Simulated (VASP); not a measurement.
# TiTc (Pm-3m) in VASP: notebook

Runs on TiTc. Level: r2SCAN. Tasks: single point.

Everything below comes from runs of VASP 6.6.1. Logs are shortened: lines on timing, memory, paths and dates and some standing lists are left out, and cuts for length are marked.

## Step 1: The cell of the first run

It takes space group Pm-3m (No. 221, cubic). The conventional cell has a = 3.112 Å, b = 3.112 Å, c = 3.112 Å, α = 90.00°, β = 90.00°, γ = 90.00°. Ti (site symmetry m-3m) has 8 Tc at 2.70 Å and 6 Ti at 3.11 Å within 3.6 Å. Within 3.6 Å of Tc (site symmetry m-3m) lie 8 Ti at 2.70 Å and 6 Tc at 3.11 Å.

## Step 2: Single point, r2SCAN

The input, POSCAR:

```
TiTc
1.0
    3.1120916200      0.0000000000      0.0000000000
    0.0000000000      3.1120916200      0.0000000000
    0.0000000000      0.0000000000      3.1120916200
Ti Tc
1 1
Direct
    0.5000000000      0.5000000000      0.5000000000
    0.0000000000      0.0000000000      0.0000000000
```

The input, INCAR.step1:

```
SYSTEM = TiTc
PREC     = Accurate       ! precision mode
ENCUT    = 520            ! plane-wave cutoff, eV
ISMEAR   = -1             ! smearing method
SIGMA    = 0.1            ! smearing width, eV
LREAL    = .False.        ! projectors in reciprocal space
LASPH    = .True.         ! aspherical terms in the spheres
NELM     = 80             ! most SCF steps
NBANDS   = 20             ! bands
GGA      = PE             ! functional
ALGO     = Normal         ! electronic algorithm
EDIFF    = 1E-4           ! SCF threshold, eV
LWAVE    = .True.         ! write WAVECAR
LCHARG   = .False.        ! write CHGCAR
```

The input, INCAR.step2:

```
SYSTEM = TiTc
PREC     = Accurate       ! precision mode
ENCUT    = 520            ! plane-wave cutoff, eV
EDIFF    = 1E-7           ! SCF threshold, eV
ISMEAR   = -1             ! smearing method
SIGMA    = 0.1            ! smearing width, eV
LREAL    = .False.        ! projectors in reciprocal space
LASPH    = .True.         ! aspherical terms in the spheres
NELM     = 80             ! most SCF steps
ALGO     = Normal         ! electronic algorithm
ISIF     = 2              ! what is computed and relaxed
LWAVE    = .False.        ! write WAVECAR
LCHARG   = .False.        ! write CHGCAR
METAGGA  = R2SCAN         ! meta-GGA
LMIXTAU  = .True.       
NBANDS   = 20             ! bands
ISTART   = 1
```

The input, KPOINTS:

```
regular mesh
0
Gamma
  11 11 11
  0 0 0
```

Potentials or basis: VASP PAW PBE potentials, release 64 (Ti_sv, Tc_pv).

The run is started by

```sh
> cat potpaw_PBE.64/Ti_sv/POTCAR potpaw_PBE.64/Tc_pv/POTCAR > POTCAR
> cp INCAR.step1 INCAR
> mpirun -np 1 vasp_std > vasp.out
> cp INCAR.step2 INCAR
> mpirun -np 1 vasp_std > vasp.out
```

OUTCAR:

```text
SYSTEM = TiTc
   PREC = Accurate
   ENCUT = 520
   EDIFF = 1E-7
   ISMEAR = -1
   LREAL = .False.
   LASPH = .True.
   NELM = 80
   ISIF = 2
   METAGGA = R2SCAN
   ISTART = 1

 ion  position               nearest neighbor table
   1  0.500  0.500  0.500-   2 2.70   2 2.70   2 2.70   2 2.70   2 2.70   2 2.70   2 2.70   2 2.70

   2  0.000  0.000  0.000-   1 2.70   1 2.70   1 2.70   1 2.70   1 2.70   1 2.70   1 2.70   1 2.70

  LATTYP: Found a simple cubic cell.
 ALAT       =     3.1120916200

  Lattice vectors:

 A1 = (   3.1120916200,   0.0000000000,   0.0000000000)
 A2 = (   0.0000000000,   3.1120916200,   0.0000000000)
 A3 = (   0.0000000000,   0.0000000000,   3.1120916200)

Analysis of symmetry for initial positions (statically):
=====================================================================
 Subroutine PRICEL returns:
 Original cell was already a primitive cell.

 Routine SETGRP: Setting up the symmetry group for a
 simple cubic supercell.

 Subroutine GETGRP returns: Found 48 space group operations
 (whereof 48 operations were pure point group operations)
 out of a pool of 48 trial point group operations.

The static configuration has the point symmetry O_h .

Analysis of symmetry for dynamics (positions and initial velocities):
=====================================================================
 Subroutine PRICEL returns:
 Original cell was already a primitive cell.

 Routine SETGRP: Setting up the symmetry group for a
 simple cubic supercell.

 Subroutine GETGRP returns: Found 48 space group operations
 (whereof 48 operations were pure point group operations)
 out of a pool of 48 trial point group operations.

The dynamic configuration has the point symmetry O_h .

 Subroutine INISYM returns: Found 48 space group operations
 (whereof 48 operations are pure point group operations),
 and found     1 'primitive' translations

----------------------------------------------------------------------------------------

                                     Primitive cell

  volume of cell :      30.1410

  direct lattice vectors                    reciprocal lattice vectors
     3.112091620  0.000000000  0.000000000     0.321327301  0.000000000  0.000000000
     0.000000000  3.112091620  0.000000000     0.000000000  0.321327301  0.000000000
     0.000000000  0.000000000  3.112091620     0.000000000  0.000000000  0.321327301

  length of vectors
     3.112091620  3.112091620  3.112091620     0.321327301  0.321327301  0.321327301
[... 73 lines left out ...]
   ISTART =      1    job   : 0-new  1-cont  2-samecut
   ICHARG =      0    charge: 1-file 2-atom 10-const
   ISPIN  =      1    spin polarized calculation?
   LNONCOLLINEAR =      F non collinear calculations
   LSORBIT =      F    spin-orbit coupling
   LASPH  =      T    aspherical Exc in radial PAW
   ENCUT  =  520.0 eV  38.22 Ry    6.18 a.u.   5.79  5.79  5.79*2*pi/ulx,y,z
   NELM   =     80;   NELMIN=  2; NELMDL=  0     # of ELM steps
   EDIFF  = 0.1E-06   stopping-criterion for ELM
   LREAL  =      F    real-space projection
   EDIFFG = 0.1E-05   stopping-criterion for IOM
   NSW    =      0    number of steps for IOM
   IBRION =     -1    ionic relax: 0-MD 1-quasi-New 2-CG
   NFREE  =      0    steps in history (QN), initial steepest desc. (CG)
   ISIF   =      2    stress and relaxation
   ISYM   =      2    0-nonsym 1-usesym 2-fastsym
   POTIM  = 0.5000    time-step for ionic-motion
   TEBEG  =    0.0;   TEEND  =   0.0 temperature during run
   PSTRESS=    0.0 pullay stress
   NELECT =      25.0000    total number of electrons
   NUPDOWN=      -1.0000    fix difference up-down
   EMIN   =  10.00;   EMAX   =-10.00  energy-range for DOS
   EFERMI =   0.00;   METHOD = LEGACY
   ISMEAR =    -1;   SIGMA  =   0.10  broadening in eV -4-tet -1-fermi 0-gaus
   EFERMI_NEDOS =   21; number of points for ismear=-14 and -15
   IALGO  =     38    algorithm
   IMIX   =      4    mixing-type and parameters
     AMIX     =   0.40;   BMIX     =  1.00
     AMIX_MAG =   1.60;   BMIX_MAG =  1.00
  volume/ion in A,a.u.               =      15.07       101.70
  Fermi-wavevector in a.u.,A,eV,Ry     =   1.538163  2.906707 32.190656  2.365946
  Thomas-Fermi vector in A             =   2.644570
   LORBIT       =      0    0 simple, 1 ext, 2 COOP (PROOUT), +10 PAW based schemes
   METAGGA = R2SCAN    functional components
   LHFCALC =     F    Hartree Fock is set to
   AEXX    =    0.0000 exact exchange contribution
   IVDW    =     0    specifies the selected vdW correction
   LEPSILON=     F    determine dielectric tensor
   LRPA    =     F    only Hartree local field effects (RPA)
 non-spin polarized calculation
  energy-cutoff  :      520.00
  volume of cell :       30.14
 maximum number of plane-waves:       831
 NGX is ok and might be reduce to    24
   NGX = 11   NGY = 11   NGZ = 11

 number of electron      24.9999994 magnetization

 Free energy of the ion-electron system (eV)
  ---------------------------------------------------
  ext. energy  EPLUGINS =         0.00000000
  ---------------------------------------------------
  free energy    TOTEN  =       -40.00145220 eV

  energy without entropy =      -39.93921989  energy(sigma->0) =      -39.97033604

 E-fermi :  10.4137     XC(G=0): -13.9687

 val. band max:       10.4133930992   @ k =   0.4545   0.2727   0.0909
 cond. band min:      10.4207896926   @ k =   0.0909   0.0909   0.0000
 fundamental gap:      0.0073965934
 Fermi energy:        10.4137029414

 k-point     1 :       0.0000    0.0000    0.0000
  band No.  band energies     occupation
      1     -48.2215      2.00000
      2     -28.8727      2.00000
      3     -28.8727      2.00000
      4     -28.8727      2.00000
      5     -23.3116      2.00000
      6     -23.3116      2.00000
[... 541 lines left out ...]
     19      17.8017      0.00000
     20      23.4470      0.00000

 [... further k-points ...]
[... 5 lines left out ...]
  --------------------------------------------------------------------------------------
  -------------------------------------------------------------------------------------
  Total       -0.6439118     -0.6439118     -0.6439118     -0.0000000     -0.0000000     -0.0000000
  in kB      -34.2278664    -34.2278664    -34.2278664     -0.0000000     -0.0000000     -0.0000000
  external PRESSURE =     -34.2278664 kB  Pullay stress =       0.0000000 kB

 VOLUME and BASIS-vectors are now :
 -----------------------------------------------------------------------------
  energy-cutoff  :      520.00
  volume of cell :       30.14
      direct lattice vectors                 reciprocal lattice vectors
     3.112091620  0.000000000  0.000000000     0.321327301  0.000000000  0.000000000
     0.000000000  3.112091620  0.000000000     0.000000000  0.321327301  0.000000000
     0.000000000  0.000000000  3.112091620     0.000000000  0.000000000  0.321327301

 POSITION                                       TOTAL-FORCE (eV/Angst)
 -----------------------------------------------------------------------------------
      1.55605      1.55605      1.55605         0.000000      0.000000      0.000000
      0.00000      0.00000      0.00000         0.000000      0.000000      0.000000
 -----------------------------------------------------------------------------------
    total drift:                                0.000000      0.000000     -0.000000

  FREE ENERGIE OF THE ION-ELECTRON SYSTEM (eV)
  ---------------------------------------------------
  free  energy   TOTEN  =       -40.0014521986 eV

  energy  without entropy=      -39.9392198894  energy(sigma->0) =      -39.97033604
```

Wall time 82 s (1 thread of Intel Xeon Platinum 8488C (Sapphire Rapids), shared host); peak memory 0.16 GiB.

Results:

```
Free energy            : -40.0015 eV
Pressure               : -3.4 GPa
Band gap on the k mesh : zero (an odd number of electrons rules out a gap without spin polarisation)
```

Levels at points of the mesh, in eV from the Fermi level:
| k point | band 9 | band 10 | band 11 | band 12 | band 13 | band 14 | band 15 | band 16 | band 17 | band 18 |
| --- | --- | --- | --- | --- | --- | --- | --- | --- | --- | --- |
| (0.00, 0.00, 0.00) | -4.04 | -4.04 | -0.22 | -0.22 | -0.22 | 2.84 | 2.84 | 4.40 | 4.40 | 4.40 |

Caveat: the cell stands under tension; the PAW data sets were made with another functional, which shifts forces and pressure a little.

(Part 1 of 2 ends here.)

The gap in the log of VASP goes by the Fermi energy; the results here count the filled bands.